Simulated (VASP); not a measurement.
# YSi (Cmcm) in VASP: single point with PBEsol

Aim: the single point of YSi with PBEsol.

Program: VASP 6.6.1. These are calculated values, not measurements. Logs are shortened: lines on timing, memory, paths and dates and some standing lists are left out, and cuts for length are marked.

**1. The cell of the first run**

It takes space group Cmcm (No. 63, orthorhombic). The conventional cell has a = 4.260 Å, b = 10.530 Å, c = 3.830 Å, α = 90.00°, β = 90.00°, γ = 90.00°. Within 3.9 Å of Y (site symmetry m2m) lie 7 Si at 2.94 to 3.12 Å and 8 Y at 3.52 to 3.83 Å. Within 3.3 Å of Si (site symmetry m2m) lie 2 Si at 2.50 Å and 7 Y at 2.94 to 3.12 Å.

**2. Single point, PBEsol**

File INCAR:

```
SYSTEM = YSi
PREC     = Accurate       ! precision mode
ENCUT    = 500            ! plane-wave cutoff, eV
EDIFF    = 1E-6           ! SCF threshold, eV
ISMEAR   = 0              ! smearing method
SIGMA    = 0.1            ! smearing width, eV
LREAL    = .FALSE.        ! projectors in reciprocal space
LASPH    = .TRUE.         ! aspherical terms in the spheres
NELM     = 120            ! most SCF steps
ALGO     = Normal         ! electronic algorithm
ISIF     = 2              ! what is computed and relaxed
LWAVE    = .FALSE.        ! write WAVECAR
LCHARG   = .TRUE.         ! write CHGCAR
GGA      = PS             ! functional
LELF     = .TRUE.         ! ELF
LVHAR    = .TRUE.       
NBANDS   = 23             ! bands
GGA_COMPAT= .FALSE.
```

File KPOINTS:

```
Automatic mesh
0
G
  10 10 12
  0 0 0
```

File POSCAR:

```
YSi
1.0
    2.1300000000     -5.2650000000      0.0000000000
    2.1300000000      5.2650000000      0.0000000000
    0.0000000000      0.0000000000      3.8300000000
Y Si
2 2
Direct
    0.1400952868      0.8599047132      0.2500000000
    0.8599047132      0.1400952868      0.7500000000
    0.4238152180      0.5761847820      0.2500000000
    0.5761847820      0.4238152180      0.7500000000
```

Potentials or basis: VASP PAW PBE potentials, release 64 (Y_sv, Si).

Launch:

```sh
cat potpaw_PBE.64/Y_sv/POTCAR potpaw_PBE.64/Si/POTCAR > POTCAR
mpirun -np 1 vasp_std > vasp.out
```

OUTCAR:

```text
SYSTEM = YSi
   PREC = Accurate
   ENCUT = 500
   EDIFF = 1E-6
   ISMEAR = 0
   LREAL = .FALSE.
   LASPH = .TRUE.
   NELM = 120
   ISIF = 2
   GGA = PS

 ion  position               nearest neighbor table
   1  0.140  0.860  0.250-   4 2.94   4 2.94   4 2.94   4 2.94   3 2.99   3 3.12   3 3.12   2 3.52
                             2 3.52   2 3.68   2 3.68   2 3.68   2 3.68
   2  0.860  0.140  0.750-   3 2.94   3 2.94   3 2.94   3 2.94   4 2.99   4 3.12   4 3.12   1 3.52
                             1 3.52   1 3.68   1 3.68   1 3.68   1 3.68
   3  0.424  0.576  0.250-   4 2.50   4 2.50   2 2.94   2 2.94   2 2.94   2 2.94   1 2.99   1 3.12
                             1 3.12
   4  0.576  0.424  0.750-   3 2.50   3 2.50   1 2.94   1 2.94   1 2.94   1 2.94   2 2.99   2 3.12
                             2 3.12

  LATTYP: Found a base centered orthorhombic cell.
 ALAT       =     4.2600000000
 B/A-ratio  =     2.4718309859
 C/A-ratio  =     0.8990610329

  Lattice vectors:

 A1 = (   2.1300000000,  -5.2650000000,   0.0000000000)
 A2 = (   2.1300000000,   5.2650000000,   0.0000000000)
 A3 = (   0.0000000000,   0.0000000000,   3.8300000000)

Analysis of symmetry for initial positions (statically):
=====================================================================
 Subroutine PRICEL returns:
 Original cell was already a primitive cell.

 Routine SETGRP: Setting up the symmetry group for a
 base centered orthorhombic supercell.

 Subroutine GETGRP returns: Found  8 space group operations
 (whereof  4 operations were pure point group operations)
 out of a pool of  8 trial point group operations.

The static configuration has the point symmetry C_2h.
 The point group associated with its full space group is D_2h.

Analysis of symmetry for dynamics (positions and initial velocities):
=====================================================================
 Subroutine PRICEL returns:
 Original cell was already a primitive cell.

 Routine SETGRP: Setting up the symmetry group for a
 base centered orthorhombic supercell.

 Subroutine GETGRP returns: Found  8 space group operations
 (whereof  4 operations were pure point group operations)
 out of a pool of  8 trial point group operations.

The dynamic configuration has the point symmetry C_2h.
 The point group associated with its full space group is D_2h.

 Subroutine INISYM returns: Found  8 space group operations
 (whereof  4 operations are pure point group operations),
 and found     1 'primitive' translations

----------------------------------------------------------------------------------------

                                     Primitive cell

  volume of cell :      85.9027

  direct lattice vectors                    reciprocal lattice vectors
     2.130000000 -5.265000000  0.000000000     0.234741784 -0.094966762  0.000000000
     2.130000000  5.265000000  0.000000000     0.234741784  0.094966762  0.000000000
     0.000000000  0.000000000  3.830000000     0.000000000  0.000000000  0.261096606

  length of vectors
     5.679535632  5.679535632  3.830000000     0.253223994  0.253223994  0.261096606

  position of ions in fractional coordinates (direct lattice)
     0.140095287  0.859904713  0.250000000
     0.859904713  0.140095287  0.750000000
     0.423815218  0.576184782  0.250000000
     0.576184782  0.423815218  0.750000000

  ion indices of the primitive-cell ions
   primitive index   ion index
                 1           1
                 2           2
                 3           3
                 4           4

----------------------------------------------------------------------------------------

 KPOINTS: Automatic mesh

Automatic generation of k-mesh.
 Grid dimensions read from file:
 generate k-points for:   10   10   12

 Generating k-lattice:

  Cartesian coordinates                     Fractional coordinates (reciprocal lattice)
     0.023474178 -0.009496676  0.000000000     0.100000000 -0.000000000  0.000000000
     0.023474178  0.009496676  0.000000000    -0.000000000  0.100000000  0.000000000
     0.000000000  0.000000000  0.021758050     0.000000000  0.000000000  0.083333333

  Length of vectors
     0.025322399  0.025322399  0.021758050

  Shift w.r.t. Gamma in fractional coordinates (k-lattice)
     0.000000000  0.000000000  0.000000000

 Subroutine IBZKPT returns following result:
 ===========================================

 Found    217 irreducible k-points:

 Following reciprocal coordinates:
            Coordinates               Weight
  0.000000  0.000000  0.000000      1.000000
  0.100000  0.000000  0.000000      4.000000
  0.200000  0.000000  0.000000      4.000000
  0.300000 -0.000000  0.000000      4.000000
  0.400000 -0.000000  0.000000      4.000000
  0.500000 -0.000000  0.000000      2.000000
[... 16 lines left out ...]
  0.300000  0.300000  0.000000      2.000000
  0.400000  0.300000  0.000000      4.000000
 [... further k-points ...]
   k-points           NKPTS =    217   k-points in BZ     NKDIM =    217   number of bands    NBANDS=     23
   number of dos      NEDOS =    301   number of ions     NIONS =      4
   total plane-waves  NPLWV =  49392
   dimension x,y,z NGX =    42 NGY =   42 NGZ =   28
   dimension x,y,z NGXF=    84 NGYF=   84 NGZF=   56
   ions per type =               2   2
   NGX,Y,Z   is equivalent  to a cutoff of  12.29, 12.29, 12.15 a.u.
   NGXF,Y,Z  is equivalent  to a cutoff of  24.59, 24.59, 24.31 a.u.
 SYSTEM =  YSi
   PREC   = accura    normal or accurate (medium, high low for compatibility)
   ISTART =      0    job   : 0-new  1-cont  2-samecut
   ICHARG =      2    charge: 1-file 2-atom 10-const
   ISPIN  =      1    spin polarized calculation?
   LNONCOLLINEAR =      F non collinear calculations
   LSORBIT =      F    spin-orbit coupling
   LASPH  =      T    aspherical Exc in radial PAW
   ENCUT  =  500.0 eV  36.75 Ry    6.06 a.u.  10.36 10.36  6.98*2*pi/ulx,y,z
   NELM   =    120;   NELMIN=  2; NELMDL= -5     # of ELM steps
   EDIFF  = 0.1E-05   stopping-criterion for ELM
   LREAL  =      F    real-space projection
   EDIFFG = 0.1E-04   stopping-criterion for IOM
   NSW    =      0    number of steps for IOM
   IBRION =     -1    ionic relax: 0-MD 1-quasi-New 2-CG
   NFREE  =      0    steps in history (QN), initial steepest desc. (CG)
   ISIF   =      2    stress and relaxation
   ISYM   =      2    0-nonsym 1-usesym 2-fastsym
   POTIM  = 0.5000    time-step for ionic-motion
   TEBEG  =    0.0;   TEEND  =   0.0 temperature during run
   PSTRESS=    0.0 pullay stress
   NELECT =      30.0000    total number of electrons
   NUPDOWN=      -1.0000    fix difference up-down
   EMIN   =  10.00;   EMAX   =-10.00  energy-range for DOS
   EFERMI =   0.00;   METHOD = LEGACY
   ISMEAR =     0;   SIGMA  =   0.10  broadening in eV -4-tet -1-fermi 0-gaus
   EFERMI_NEDOS =   21; number of points for ismear=-14 and -15
   IALGO  =     38    algorithm
   IMIX   =      4    mixing-type and parameters
     AMIX     =   0.40;   BMIX     =  1.00
     AMIX_MAG =   1.60;   BMIX_MAG =  1.00
  volume/ion in A,a.u.               =      21.48       144.92
  Fermi-wavevector in a.u.,A,eV,Ry     =   1.152868  2.178605 18.083573  1.329105
  Thomas-Fermi vector in A             =   2.289516
   LORBIT       =      0    0 simple, 1 ext, 2 COOP (PROOUT), +10 PAW based schemes
   GGA     = PS    functional components
   LHFCALC =     F    Hartree Fock is set to
   AEXX    =    0.0000 exact exchange contribution
   IVDW    =     0    specifies the selected vdW correction
   LEPSILON=     F    determine dielectric tensor
   LRPA    =     F    only Hartree local field effects (RPA)
 non-spin polarized calculation
 Gauss-broadening in eV      SIGMA  =   0.10
  energy-cutoff  :      500.00
  volume of cell :       85.90
 maximum number of plane-waves:      2208
 NGX is ok and might be reduce to    42
   NGX = 21   NGY = 21   NGZ = 13

 number of electron      29.9999999 magnetization

 Free energy of the ion-electron system (eV)
  ---------------------------------------------------
  ext. energy  EPLUGINS =         0.00000000
  ---------------------------------------------------
  free energy    TOTEN  =       -28.84082911 eV

  energy without entropy =      -28.82874805  energy(sigma->0) =      -28.83478858

 E-fermi :   5.4714     XC(G=0): -10.4785

 val. band max:        5.4660631011   @ k =   0.4000   0.3000   0.0833
 cond. band min:       5.4754829712   @ k =   0.5000   0.3000   0.5000
 fundamental gap:      0.0094198700
 Fermi energy:         5.4714185686

 k-point     1 :       0.0000    0.0000    0.0000
  band No.  band energies     occupation
      1     -36.6119      2.00000
      2     -36.5488      2.00000
      3     -16.9010      2.00000
      4     -16.7056      2.00000
      5     -16.6425      2.00000
      6     -16.6301      2.00000
[... 15 lines left out ...]
     22       8.8440      0.00000
     23       9.1424      0.00000

 k-point     2 :       0.1000    0.0000    0.0000
  band No.  band energies     occupation
      1     -36.6105      2.00000
      2     -36.5497      2.00000
      3     -16.8970      2.00000
      4     -16.7172      2.00000
      5     -16.6382      2.00000
      6     -16.6378      2.00000
[... 15 lines left out ...]
     22       9.1841      0.00000
     23       9.3091      0.00000

 k-point     3 :       0.2000    0.0000    0.0000
  band No.  band energies     occupation
      1     -36.6064      2.00000
      2     -36.5524      2.00000
      3     -16.8883      2.00000
      4     -16.7484      2.00000
      5     -16.6529      2.00000
      6     -16.6265      2.00000
[... 15 lines left out ...]
     22       9.5349      0.00000
     23      10.2665      0.00000

 k-point     4 :       0.3000   -0.0000    0.0000
  band No.  band energies     occupation
      1     -36.6006      2.00000
      2     -36.5564      2.00000
      3     -16.8822      2.00000
      4     -16.7895      2.00000
      5     -16.6597      2.00000
      6     -16.6099      2.00000
[... 15 lines left out ...]
     22      10.2349      0.00000
     23      10.3099      0.00000

 k-point     5 :       0.4000   -0.0000    0.0000
  band No.  band energies     occupation
      1     -36.5950      2.00000
      2     -36.5606      2.00000
      3     -16.8810      2.00000
      4     -16.8248      2.00000
      5     -16.6543      2.00000
      6     -16.5936      2.00000
[... 15 lines left out ...]
     22       9.5788      0.00000
     23       9.6844      0.00000

 k-point     6 :       0.5000   -0.0000    0.0000
  band No.  band energies     occupation
      1     -36.5924      2.00000
      2     -36.5627      2.00000
      3     -16.8810      2.00000
      4     -16.8391      2.00000
      5     -16.6493      2.00000
      6     -16.5861      2.00000
[... 15 lines left out ...]
     22       9.1666      0.00000
     23       9.3509      0.00000

 k-point     7 :       0.1000    0.1000    0.0000
  band No.  band energies     occupation
      1     -36.6078      2.00000
      2     -36.5510      2.00000
      3     -16.8955      2.00000
      4     -16.7361      2.00000
      5     -16.6654      2.00000
      6     -16.6305      2.00000
[... 353 lines left out ...]
     22       9.4497      0.00000
     23       9.9723      0.00000

 k-point    21 :      -0.3000    0.2000    0.0000
  band No.  band energies     occupation
      1     -36.6019      2.00000
      2     -36.5584      2.00000
      3     -16.8521      2.00000
      4     -16.7484      2.00000
      5     -16.6135      2.00000
      6     -16.6061      2.00000
[... 15 lines left out ...]
     22       9.2843      0.00000
     23       9.8020      0.00000

 k-point    22 :      -0.2000    0.2000    0.0000
  band No.  band energies     occupation
      1     -36.6059      2.00000
      2     -36.5548      2.00000
      3     -16.8677      2.00000
      4     -16.7305      2.00000
      5     -16.6252      2.00000
      6     -16.6049      2.00000
[... 15 lines left out ...]
     22       8.8807      0.00000
     23       8.9863      0.00000

 k-point    23 :       0.3000    0.3000    0.0000
  band No.  band energies     occupation
      1     -36.5876      2.00000
      2     -36.5680      2.00000
      3     -16.9081      2.00000
      4     -16.7497      2.00000
      5     -16.6924      2.00000
      6     -16.5720      2.00000
[... 15 lines left out ...]
     22       9.6884      0.00000
     23      10.2377      0.00000

 k-point    24 :       0.4000    0.3000    0.0000
  band No.  band energies     occupation
      1     -36.5850      2.00000
      2     -36.5721      2.00000
      3     -16.8844      2.00000
      4     -16.7322      2.00000
      5     -16.6780      2.00000
      6     -16.5643      2.00000
[... 15 lines left out ...]
     22       9.4286      0.00000
     23       9.8218      0.00000

 [... further k-points ...]

------------------------ aborting loop because EDIFF is reached ----------------------------------------

  FORCE on cell =-STRESS in cart. coord.  units (eV):
  Direction    XX          YY          ZZ          XY          YZ          ZX
  --------------------------------------------------------------------------------------
  -------------------------------------------------------------------------------------
  Total       -0.9283573     -1.0299538     -0.9030072      0.0000000      0.0000000      0.0000000
  in kB      -17.3148597    -19.2097448    -16.8420533      0.0000000      0.0000000      0.0000000
  external PRESSURE =     -17.7888859 kB  Pullay stress =       0.0000000 kB

 VOLUME and BASIS-vectors are now :
 -----------------------------------------------------------------------------
  energy-cutoff  :      500.00
  volume of cell :       85.90
      direct lattice vectors                 reciprocal lattice vectors
     2.130000000 -5.265000000  0.000000000     0.234741784 -0.094966762  0.000000000
     2.130000000  5.265000000  0.000000000     0.234741784  0.094966762  0.000000000
     0.000000000  0.000000000  3.830000000     0.000000000  0.000000000  0.261096606

 POSITION                                       TOTAL-FORCE (eV/Angst)
 -----------------------------------------------------------------------------------
      2.13000      3.78980      0.95750         0.000000      0.000225     -0.000000
      2.13000     -3.78980      2.87250         0.000000     -0.000225      0.000000
      2.13000      0.80223      0.95750         0.000000      0.000134     -0.000000
      2.13000     -0.80223      2.87250         0.000000     -0.000134     -0.000000
 -----------------------------------------------------------------------------------
    total drift:                                0.000000      0.000000      0.000000

  FREE ENERGIE OF THE ION-ELECTRON SYSTEM (eV)
  ---------------------------------------------------
  free  energy   TOTEN  =       -28.8408291089 eV

  energy  without entropy=      -28.8287480532  energy(sigma->0) =      -28.83478858
```

Run time: 13 min. Hardware: 1 thread of Intel Xeon 8259CL, shared host; peak memory 0.51 GiB.

What came out:

```
Free energy            : -28.8408 eV
Pressure               : -1.8 GPa
Band gap on the k mesh : zero (bands 15 and 16 overlap by 1.65 eV)
```

Levels at points of the mesh, in eV from the Fermi level:
| k point | band 12 | band 13 | band 14 | band 15 | band 16 | band 17 | band 18 | band 19 |
| --- | --- | --- | --- | --- | --- | --- | --- | --- |
| (0.00, 0.00, 0.00) | -2.29 | -1.60 | -1.27 | 0.23 | 0.80 | 1.77 | 2.59 | 2.62 |
| (0.50, 0.00, 0.00) | -2.83 | -2.30 | -1.70 | 0.41 | 0.87 | 1.34 | 2.28 | 2.50 |
| (0.50, 0.50, 0.00) | -1.96 | -1.82 | -1.08 | -0.69 | 1.45 | 1.78 | 2.07 | 2.26 |
| (0.00, 0.00, 0.50) | -2.94 | -2.07 | -2.07 | -0.97 | -0.97 | 3.02 | 3.02 | 3.61 |
| (0.50, 0.00, 0.50) | -3.09 | -2.19 | -2.19 | -0.38 | -0.38 | 3.14 | 3.14 | 3.61 |
| (0.50, 0.50, 0.50) | -3.84 | -1.62 | -1.62 | -0.05 | -0.05 | 1.60 | 1.60 | 2.10 |

Caveat: the PAW data sets were made with another functional, which shifts forces and pressure a little.
